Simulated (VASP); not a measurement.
# RbCaH3 (Cmmm) in VASP: notebook

Runs on RbCaH3. Level: r2SCAN. Tasks: single point.

Program: VASP 6.6.1. These are calculated values, not measurements. Logs are shortened: lines on timing, memory, paths and dates and some standing lists are left out, and cuts for length are marked.

## Step 1: The cell of the first run

It takes space group Cmmm (No. 65, orthorhombic). Conventional cell: a = 6.366 Å, b = 6.495 Å, c = 4.547 Å, α = 90.00°, β = 90.00°, γ = 90.00°. Within 4.2 Å of Rb (site symmetry mmm) lie 12 H at 3.18 to 3.25 Å and 8 Ca at 3.91 to 3.96 Å. Ca (site symmetry mmm) has 6 H at 2.27 Å within 3.0 Å. Within 3.0 Å of H (site symmetry mmm) lie 2 Ca at 2.27 Å. H (site symmetry 2/m) has 2 Ca at 2.27 Å within 3.0 Å.

## Step 2: Single point, r2SCAN (strain -0.0200 x Voigt [0, 0, 0, 1, 0, 0])

The input, POSCAR:

```
RbCaH3
1.0
    4.5470000000      0.0000000000      0.0000000000
    0.0000000000      4.5470000000     -0.0454700000
    0.0000000000     -0.0454700000      4.5470000000
Rb Ca H
1 1 3
Direct
    0.0000000000      0.0000000000      0.0000000000
    0.5000000000      0.5000000000      0.5000000000
    0.0000000000      0.5000000000      0.5000000000
    0.5000000000      0.0000000000      0.5000000000
    0.5000000000      0.5000000000      0.0000000000
```

The input, INCAR.step1:

```
PREC = Accurate
ENCUT = 520
ISMEAR = 0
SIGMA = 0.05
LREAL = False
LASPH = True
NELM = 100
NBANDS = 19
GGA = PE
ALGO = Normal
EDIFF = 1E-4
LWAVE = True
LCHARG = False
```

The input, INCAR.step2:

```
PREC = Accurate
ENCUT = 520
EDIFF = 1E-6
ISMEAR = 0
SIGMA = 0.05
LREAL = False
LASPH = True
NELM = 100
ALGO = Normal
ISIF = 2
LWAVE = False
LCHARG = False
METAGGA = R2SCAN
LMIXTAU = True
NBANDS = 19
ISTART = 1
```

The input, KPOINTS:

```
Automatic mesh
0
Gamma
  6 6 6
```

Potentials or basis: VASP PAW PBE potentials, release 64 (Rb_sv, Ca_sv, H).

Launch:

```console
> cat potpaw_PBE.64/Rb_sv/POTCAR potpaw_PBE.64/Ca_sv/POTCAR potpaw_PBE.64/H/POTCAR > POTCAR
> cp INCAR.step1 INCAR
> mpirun -np 1 vasp_std > vasp.out
> cp INCAR.step2 INCAR
> mpirun -np 1 vasp_std > vasp.out
```

OUTCAR:

```text
PREC = Accurate
   ENCUT = 520
   EDIFF = 1E-6
   ISMEAR = 0
   LREAL = False
   LASPH = True
   NELM = 100
   ISIF = 2
   METAGGA = R2SCAN
   ISTART = 1

 ion  position               nearest neighbor table
   1  0.000  0.000  0.000-   3 3.18   3 3.18   5 3.22   4 3.22   5 3.22   4 3.22   4 3.22   5 3.22
                             4 3.22   5 3.22   3 3.25   3 3.25   2 3.91   2 3.91   2 3.91   2 3.91
   2  0.500  0.500  0.500-   1 3.91   1 3.91   1 3.91   1 3.91   1 3.96   1 3.96   1 3.96   1 3.96

   3  0.000  0.500  0.500-   1 3.18   1 3.18   1 3.25   1 3.25
   4  0.500  0.000  0.500-   1 3.22   1 3.22   1 3.22   1 3.22
   5  0.500  0.500  0.000-   1 3.22   1 3.22   1 3.22   1 3.22

  LATTYP: Found a base centered orthorhombic cell.
 ALAT       =     6.3661247774
 B/A-ratio  =     1.0202020202
 C/A-ratio  =     0.7142492739

  Lattice vectors:

 A1 = (   0.0000000000,   4.5470000000,  -0.0454700000)
 A2 = (   0.0000000000,  -0.0454700000,   4.5470000000)
 A3 = (   4.5470000000,   0.0000000000,   0.0000000000)

Analysis of symmetry for initial positions (statically):
=====================================================================
 Subroutine PRICEL returns:
 Original cell was already a primitive cell.

 Routine SETGRP: Setting up the symmetry group for a
 base centered orthorhombic supercell.

 Subroutine GETGRP returns: Found  8 space group operations
 (whereof  8 operations were pure point group operations)
 out of a pool of  8 trial point group operations.

The static configuration has the point symmetry D_2h.

Analysis of symmetry for dynamics (positions and initial velocities):
=====================================================================
 Subroutine PRICEL returns:
 Original cell was already a primitive cell.

 Routine SETGRP: Setting up the symmetry group for a
 base centered orthorhombic supercell.

 Subroutine GETGRP returns: Found  8 space group operations
 (whereof  8 operations were pure point group operations)
 out of a pool of  8 trial point group operations.

The dynamic configuration has the point symmetry D_2h.

 Subroutine INISYM returns: Found  8 space group operations
 (whereof  8 operations are pure point group operations),
 and found     1 'primitive' translations

----------------------------------------------------------------------------------------

                                     Primitive cell

  volume of cell :      94.0008

  direct lattice vectors                    reciprocal lattice vectors
     4.547000000  0.000000000  0.000000000     0.219925225  0.000000000  0.000000000
     0.000000000  4.547000000 -0.045470000     0.000000000  0.219947220  0.002199472
     0.000000000 -0.045470000  4.547000000     0.000000000  0.002199472  0.219947220

  length of vectors
     4.547000000  4.547227344  4.547227344     0.219925225  0.219958217  0.219958217

  position of ions in fractional coordinates (direct lattice)
     0.000000000  0.000000000  0.000000000
     0.500000000  0.500000000  0.500000000
     0.000000000  0.500000000  0.500000000
     0.500000000  0.000000000  0.500000000
     0.500000000  0.500000000  0.000000000

  ion indices of the primitive-cell ions
   primitive index   ion index
                 1           1
                 2           2
                 3           3
                 4           4
                 5           5

----------------------------------------------------------------------------------------

 KPOINTS: Automatic mesh

Automatic generation of k-mesh.
 Grid dimensions read from file:
 generate k-points for:    6    6    6

 Generating k-lattice:

  Cartesian coordinates                     Fractional coordinates (reciprocal lattice)
     0.036654204  0.000000000  0.000000000     0.166666667  0.000000000  0.000000000
     0.000000000  0.036657870  0.000366579     0.000000000  0.166666667 -0.000000000
     0.000000000  0.000366579  0.036657870     0.000000000 -0.000000000  0.166666667

  Length of vectors
     0.036654204  0.036659703  0.036659703

  Shift w.r.t. Gamma in fractional coordinates (k-lattice)
     0.000000000  0.000000000  0.000000000

 Subroutine IBZKPT returns following result:
 ===========================================

 Found     52 irreducible k-points:

 Following reciprocal coordinates:
            Coordinates               Weight
  0.000000  0.000000  0.000000      1.000000
  0.166667  0.000000  0.000000      2.000000
  0.333333  0.000000  0.000000      2.000000
  0.500000  0.000000  0.000000      1.000000
  0.000000  0.166667 -0.000000      4.000000
  0.166667  0.166667 -0.000000      8.000000
[... 16 lines left out ...]
  0.333333  0.333333  0.166667      8.000000
  0.500000  0.333333  0.166667      4.000000
 [... further k-points ...]
   k-points           NKPTS =     52   k-points in BZ     NKDIM =     52   number of bands    NBANDS=     19
   number of dos      NEDOS =    301   number of ions     NIONS =      5
   total plane-waves  NPLWV =  46656
   dimension x,y,z NGX =    36 NGY =   36 NGZ =   36
   dimension x,y,z NGXF=    72 NGYF=   72 NGZF=   72
   ions per type =               1   1   3
   NGX,Y,Z   is equivalent  to a cutoff of  13.16, 13.16, 13.16 a.u.
   NGXF,Y,Z  is equivalent  to a cutoff of  26.32, 26.32, 26.32 a.u.
 SYSTEM =  unknown system
   PREC   = accura    normal or accurate (medium, high low for compatibility)
   ISTART =      1    job   : 0-new  1-cont  2-samecut
   ICHARG =      0    charge: 1-file 2-atom 10-const
   ISPIN  =      1    spin polarized calculation?
   LNONCOLLINEAR =      F non collinear calculations
   LSORBIT =      F    spin-orbit coupling
   LASPH  =      T    aspherical Exc in radial PAW
   ENCUT  =  520.0 eV  38.22 Ry    6.18 a.u.   8.45  8.45  8.45*2*pi/ulx,y,z
   NELM   =    100;   NELMIN=  2; NELMDL=  0     # of ELM steps
   EDIFF  = 0.1E-05   stopping-criterion for ELM
   LREAL  =      F    real-space projection
   EDIFFG = 0.1E-04   stopping-criterion for IOM
   NSW    =      0    number of steps for IOM
   IBRION =     -1    ionic relax: 0-MD 1-quasi-New 2-CG
   NFREE  =      0    steps in history (QN), initial steepest desc. (CG)
   ISIF   =      2    stress and relaxation
   ISYM   =      2    0-nonsym 1-usesym 2-fastsym
   POTIM  = 0.5000    time-step for ionic-motion
   TEBEG  =    0.0;   TEEND  =   0.0 temperature during run
   PSTRESS=    0.0 pullay stress
   NELECT =      22.0000    total number of electrons
   NUPDOWN=      -1.0000    fix difference up-down
   EMIN   =  10.00;   EMAX   =-10.00  energy-range for DOS
   EFERMI =   0.00;   METHOD = LEGACY
   ISMEAR =     0;   SIGMA  =   0.05  broadening in eV -4-tet -1-fermi 0-gaus
   EFERMI_NEDOS =   21; number of points for ismear=-14 and -15
   IALGO  =     38    algorithm
   IMIX   =      4    mixing-type and parameters
     AMIX     =   0.40;   BMIX     =  1.00
     AMIX_MAG =   1.60;   BMIX_MAG =  1.00
  volume/ion in A,a.u.               =      18.80       126.87
  Fermi-wavevector in a.u.,A,eV,Ry     =   1.008878  1.906503 13.848479  1.017834
  Thomas-Fermi vector in A             =   2.141772
   LORBIT       =      0    0 simple, 1 ext, 2 COOP (PROOUT), +10 PAW based schemes
   METAGGA = R2SCAN    functional components
   LHFCALC =     F    Hartree Fock is set to
   AEXX    =    0.0000 exact exchange contribution
   IVDW    =     0    specifies the selected vdW correction
   LEPSILON=     F    determine dielectric tensor
   LRPA    =     F    only Hartree local field effects (RPA)
 non-spin polarized calculation
 Gauss-broadening in eV      SIGMA  =   0.05
  energy-cutoff  :      520.00
  volume of cell :       94.00
 maximum number of plane-waves:      2549
 NGX is ok and might be reduce to    36
   NGX = 17   NGY = 17   NGZ = 17

 number of electron      22.0000000 magnetization

 Free energy of the ion-electron system (eV)
  ---------------------------------------------------
  ext. energy  EPLUGINS =         0.00000000
  ---------------------------------------------------
  free energy    TOTEN  =       -33.78535250 eV

  energy without entropy =      -33.78535250  energy(sigma->0) =      -33.78535250

 E-fermi :  -1.2462     XC(G=0):  -8.1009

 val. band max:       -1.5322634513   @ k =   0.0000   0.5000   0.5000
 cond. band min:       2.1969353156   @ k =   0.0000   0.5000   0.5000
 fundamental gap:      3.7291987669
 Fermi energy:        -1.2462455387

 k-point     1 :       0.0000    0.0000    0.0000
  band No.  band energies     occupation
      1     -41.5277      2.00000
      2     -27.6934      2.00000
      3     -21.6679      2.00000
      4     -21.6602      2.00000
      5     -21.6523      2.00000
      6     -11.2085      2.00000
[... 11 lines left out ...]
     18       6.5866      0.00000
     19       6.5931      0.00000

 k-point     2 :       0.1667    0.0000    0.0000
  band No.  band energies     occupation
      1     -41.5275      2.00000
      2     -27.6919      2.00000
      3     -21.6680      2.00000
      4     -21.6675      2.00000
      5     -21.6519      2.00000
      6     -11.2536      2.00000
[... 11 lines left out ...]
     18       6.2626      0.00000
     19       7.0679      0.00000

 k-point     3 :       0.3333    0.0000    0.0000
  band No.  band energies     occupation
      1     -41.5270      2.00000
      2     -27.6891      2.00000
      3     -21.6836      2.00000
      4     -21.6667      2.00000
      5     -21.6512      2.00000
      6     -11.3472      2.00000
[... 11 lines left out ...]
     18       5.7918      0.00000
     19       6.7278      0.00000

 k-point     4 :       0.5000    0.0000    0.0000
  band No.  band energies     occupation
      1     -41.5268      2.00000
      2     -27.6877      2.00000
      3     -21.6913      2.00000
      4     -21.6663      2.00000
      5     -21.6508      2.00000
      6     -11.3926      2.00000
[... 407 lines left out ...]
     18       6.5274      0.00000
     19       7.2599      0.00000

 k-point    23 :       0.3333    0.3333    0.1667
  band No.  band energies     occupation
      1     -41.5260      2.00000
      2     -27.6832      2.00000
      3     -21.6856      2.00000
      4     -21.6828      2.00000
      5     -21.6630      2.00000
      6     -11.3168      2.00000
[... 11 lines left out ...]
     18       7.1021      0.00000
     19       7.5681      0.00000

 k-point    24 :       0.5000    0.3333    0.1667
  band No.  band energies     occupation
      1     -41.5258      2.00000
      2     -27.6817      2.00000
      3     -21.6908      2.00000
      4     -21.6854      2.00000
      5     -21.6626      2.00000
      6     -11.3487      2.00000
[... 11 lines left out ...]
     18       7.2737      0.00000
     19       7.4440      0.00000

 [... further k-points ...]
[... 5 lines left out ...]
  --------------------------------------------------------------------------------------
  -------------------------------------------------------------------------------------
  Total       -0.2683444     -0.2680380     -0.2680380      0.0000000      0.2236776      0.0000000
  in kB       -4.5737416     -4.5685204     -4.5685204      0.0000000      3.8124275      0.0000000
  external PRESSURE =      -4.5702608 kB  Pullay stress =       0.0000000 kB

 VOLUME and BASIS-vectors are now :
 -----------------------------------------------------------------------------
  energy-cutoff  :      520.00
  volume of cell :       94.00
      direct lattice vectors                 reciprocal lattice vectors
     4.547000000  0.000000000  0.000000000     0.219925225  0.000000000  0.000000000
     0.000000000  4.547000000 -0.045470000     0.000000000  0.219947220  0.002199472
     0.000000000 -0.045470000  4.547000000     0.000000000  0.002199472  0.219947220

 POSITION                                       TOTAL-FORCE (eV/Angst)
 -----------------------------------------------------------------------------------
      0.00000      0.00000      0.00000         0.000000      0.000000      0.000000
      2.27350      2.25076      2.25076         0.000000     -0.000000      0.000000
      0.00000      2.25076      2.25076         0.000000      0.000000      0.000000
      2.27350     -0.02273      2.27350         0.000000      0.000000      0.000000
      2.27350      2.27350     -0.02273         0.000000      0.000000      0.000000
 -----------------------------------------------------------------------------------
    total drift:                                0.000000      0.000000      0.000000

  FREE ENERGIE OF THE ION-ELECTRON SYSTEM (eV)
  ---------------------------------------------------
  free  energy   TOTEN  =       -33.7853524996 eV

  energy  without entropy=      -33.7853524996  energy(sigma->0) =      -33.78535250
```

Wall time 7.2 min (1 thread of Oxide Virtual Turin-like, shared host); peak memory 0.25 GiB.

What came out:

- Free energy: -33.7854 eV
- Pressure: -0.5 GPa
- Band gap on the k mesh: 3.73 eV, direct

Levels at points of the mesh, in eV from the valence-band top:
```
           k point  band 8  band 9  band 10  band 11  band 12  band 13  band 14  band 15
(0.00, 0.00, 0.00)   -9.67   -2.70    -0.38    -0.38     6.78     6.81     6.87     8.06
(0.50, 0.00, 0.00)   -9.66   -1.50    -0.67    -0.16     6.27     6.28     6.45     6.86
(0.00, 0.50, 0.00)   -9.66   -1.50    -0.67    -0.16     6.28     6.28     6.45     6.86
(0.50, 0.50, 0.00)   -9.64   -1.13    -0.05    -0.05     3.73     5.66     5.67     6.46
(0.00, 0.50, 0.50)   -9.65   -1.13    -0.10     0.00     3.73     5.66     5.67     6.46
(0.50, 0.50, 0.50)   -9.79   -0.27    -0.23    -0.18     4.94     4.98     5.02     6.52
```

Caveat: the cell differs from its parent crystal (strain -0.0200 x Voigt [0, 0, 0, 1, 0, 0]); the PAW data sets were made with another functional, which shifts forces and pressure a little. A k mesh can miss the band edges.

## Step 3: Single point, r2SCAN (strain +0.0100 x Voigt [0, 0, 0, 1, 0, 0])

Changes to POSCAR since step 2:

```diff
@@ -3,4 +3,4 @@
     4.5470000000      0.0000000000      0.0000000000
-    0.0000000000      4.5470000000     -0.0454700000
-    0.0000000000     -0.0454700000      4.5470000000
+    0.0000000000      4.5470000000      0.0227350000
+    0.0000000000      0.0227350000      4.5470000000
 Rb Ca H
```

The input, INCAR.step1:

```
SYSTEM = RbCaH3
PREC     = Accurate       ! precision mode
ENCUT    = 520            ! plane-wave cutoff, eV
ISMEAR   = 0              ! smearing method
SIGMA    = 0.05           ! smearing width, eV
LREAL    = .FALSE.        ! projectors in reciprocal space
LASPH    = .TRUE.         ! aspherical terms in the spheres
NELM     = 100            ! most SCF steps
NBANDS   = 19             ! bands
GGA      = PE             ! functional
ALGO     = Normal         ! electronic algorithm
EDIFF    = 1E-4           ! SCF threshold, eV
LWAVE    = .TRUE.         ! write WAVECAR
LCHARG   = .FALSE.        ! write CHGCAR
```

The input, INCAR.step2:

```
SYSTEM = RbCaH3
PREC     = Accurate       ! precision mode
ENCUT    = 520            ! plane-wave cutoff, eV
EDIFF    = 1E-6           ! SCF threshold, eV
ISMEAR   = 0              ! smearing method
SIGMA    = 0.05           ! smearing width, eV
LREAL    = .FALSE.        ! projectors in reciprocal space
LASPH    = .TRUE.         ! aspherical terms in the spheres
NELM     = 100            ! most SCF steps
ALGO     = Normal         ! electronic algorithm
ISIF     = 2              ! what is computed and relaxed
LWAVE    = .FALSE.        ! write WAVECAR
LCHARG   = .FALSE.        ! write CHGCAR
METAGGA  = R2SCAN         ! meta-GGA
LMIXTAU  = .TRUE.       
NBANDS   = 19             ! bands
ISTART   = 1
```

The input, KPOINTS:

```
Automatic mesh
0
G
  6 6 6
  0 0 0
```

Potentials or basis: VASP PAW PBE potentials, release 64 (Rb_sv, Ca_sv, H).

Launch:

```console
> cat potpaw_PBE.64/Rb_sv/POTCAR potpaw_PBE.64/Ca_sv/POTCAR potpaw_PBE.64/H/POTCAR > POTCAR
> cp INCAR.step1 INCAR
> mpirun -np 1 vasp_std > vasp.out
> cp INCAR.step2 INCAR
> mpirun -np 1 vasp_std > vasp.out
```

Run time: 8.3 min. Hardware: 1 thread of Oxide Virtual Turin-like, shared host; peak memory 0.25 GiB.

It converged, with:

```yaml
Free_energy: -33.7870 eV
Pressure: -0.5 GPa
Band_gap_on_the_k_mesh: 3.75 eV, direct
```

Stress tensor (GPa, compression positive):
```
-0.46  0.00  0.00
 0.00 -0.46 -0.19
 0.00 -0.19 -0.46
```

Levels at points of the mesh, in eV from the valence-band top:
```csv
k point,band 9,band 10,band 11,band 12,band 13,band 14
"(0.00, 0.00, 0.00)",-2.68,-0.36,-0.36,6.83,6.85,6.87
"(0.50, 0.00, 0.00)",-1.47,-0.64,-0.14,6.30,6.30,6.48
"(0.00, 0.50, 0.00)",-1.47,-0.64,-0.14,6.30,6.30,6.47
"(0.50, 0.50, 0.00)",-1.11,-0.02,-0.02,3.75,5.69,5.69
"(0.00, 0.50, 0.50)",-1.11,-0.05,0.00,3.75,5.69,5.69
"(0.50, 0.50, 0.50)",-0.23,-0.20,-0.18,4.98,5.00,5.03
```

Caveat: the cell differs from its parent crystal (strain +0.0100 x Voigt [0, 0, 0, 1, 0, 0]); the PAW data sets were made with another functional, which shifts forces and pressure a little.
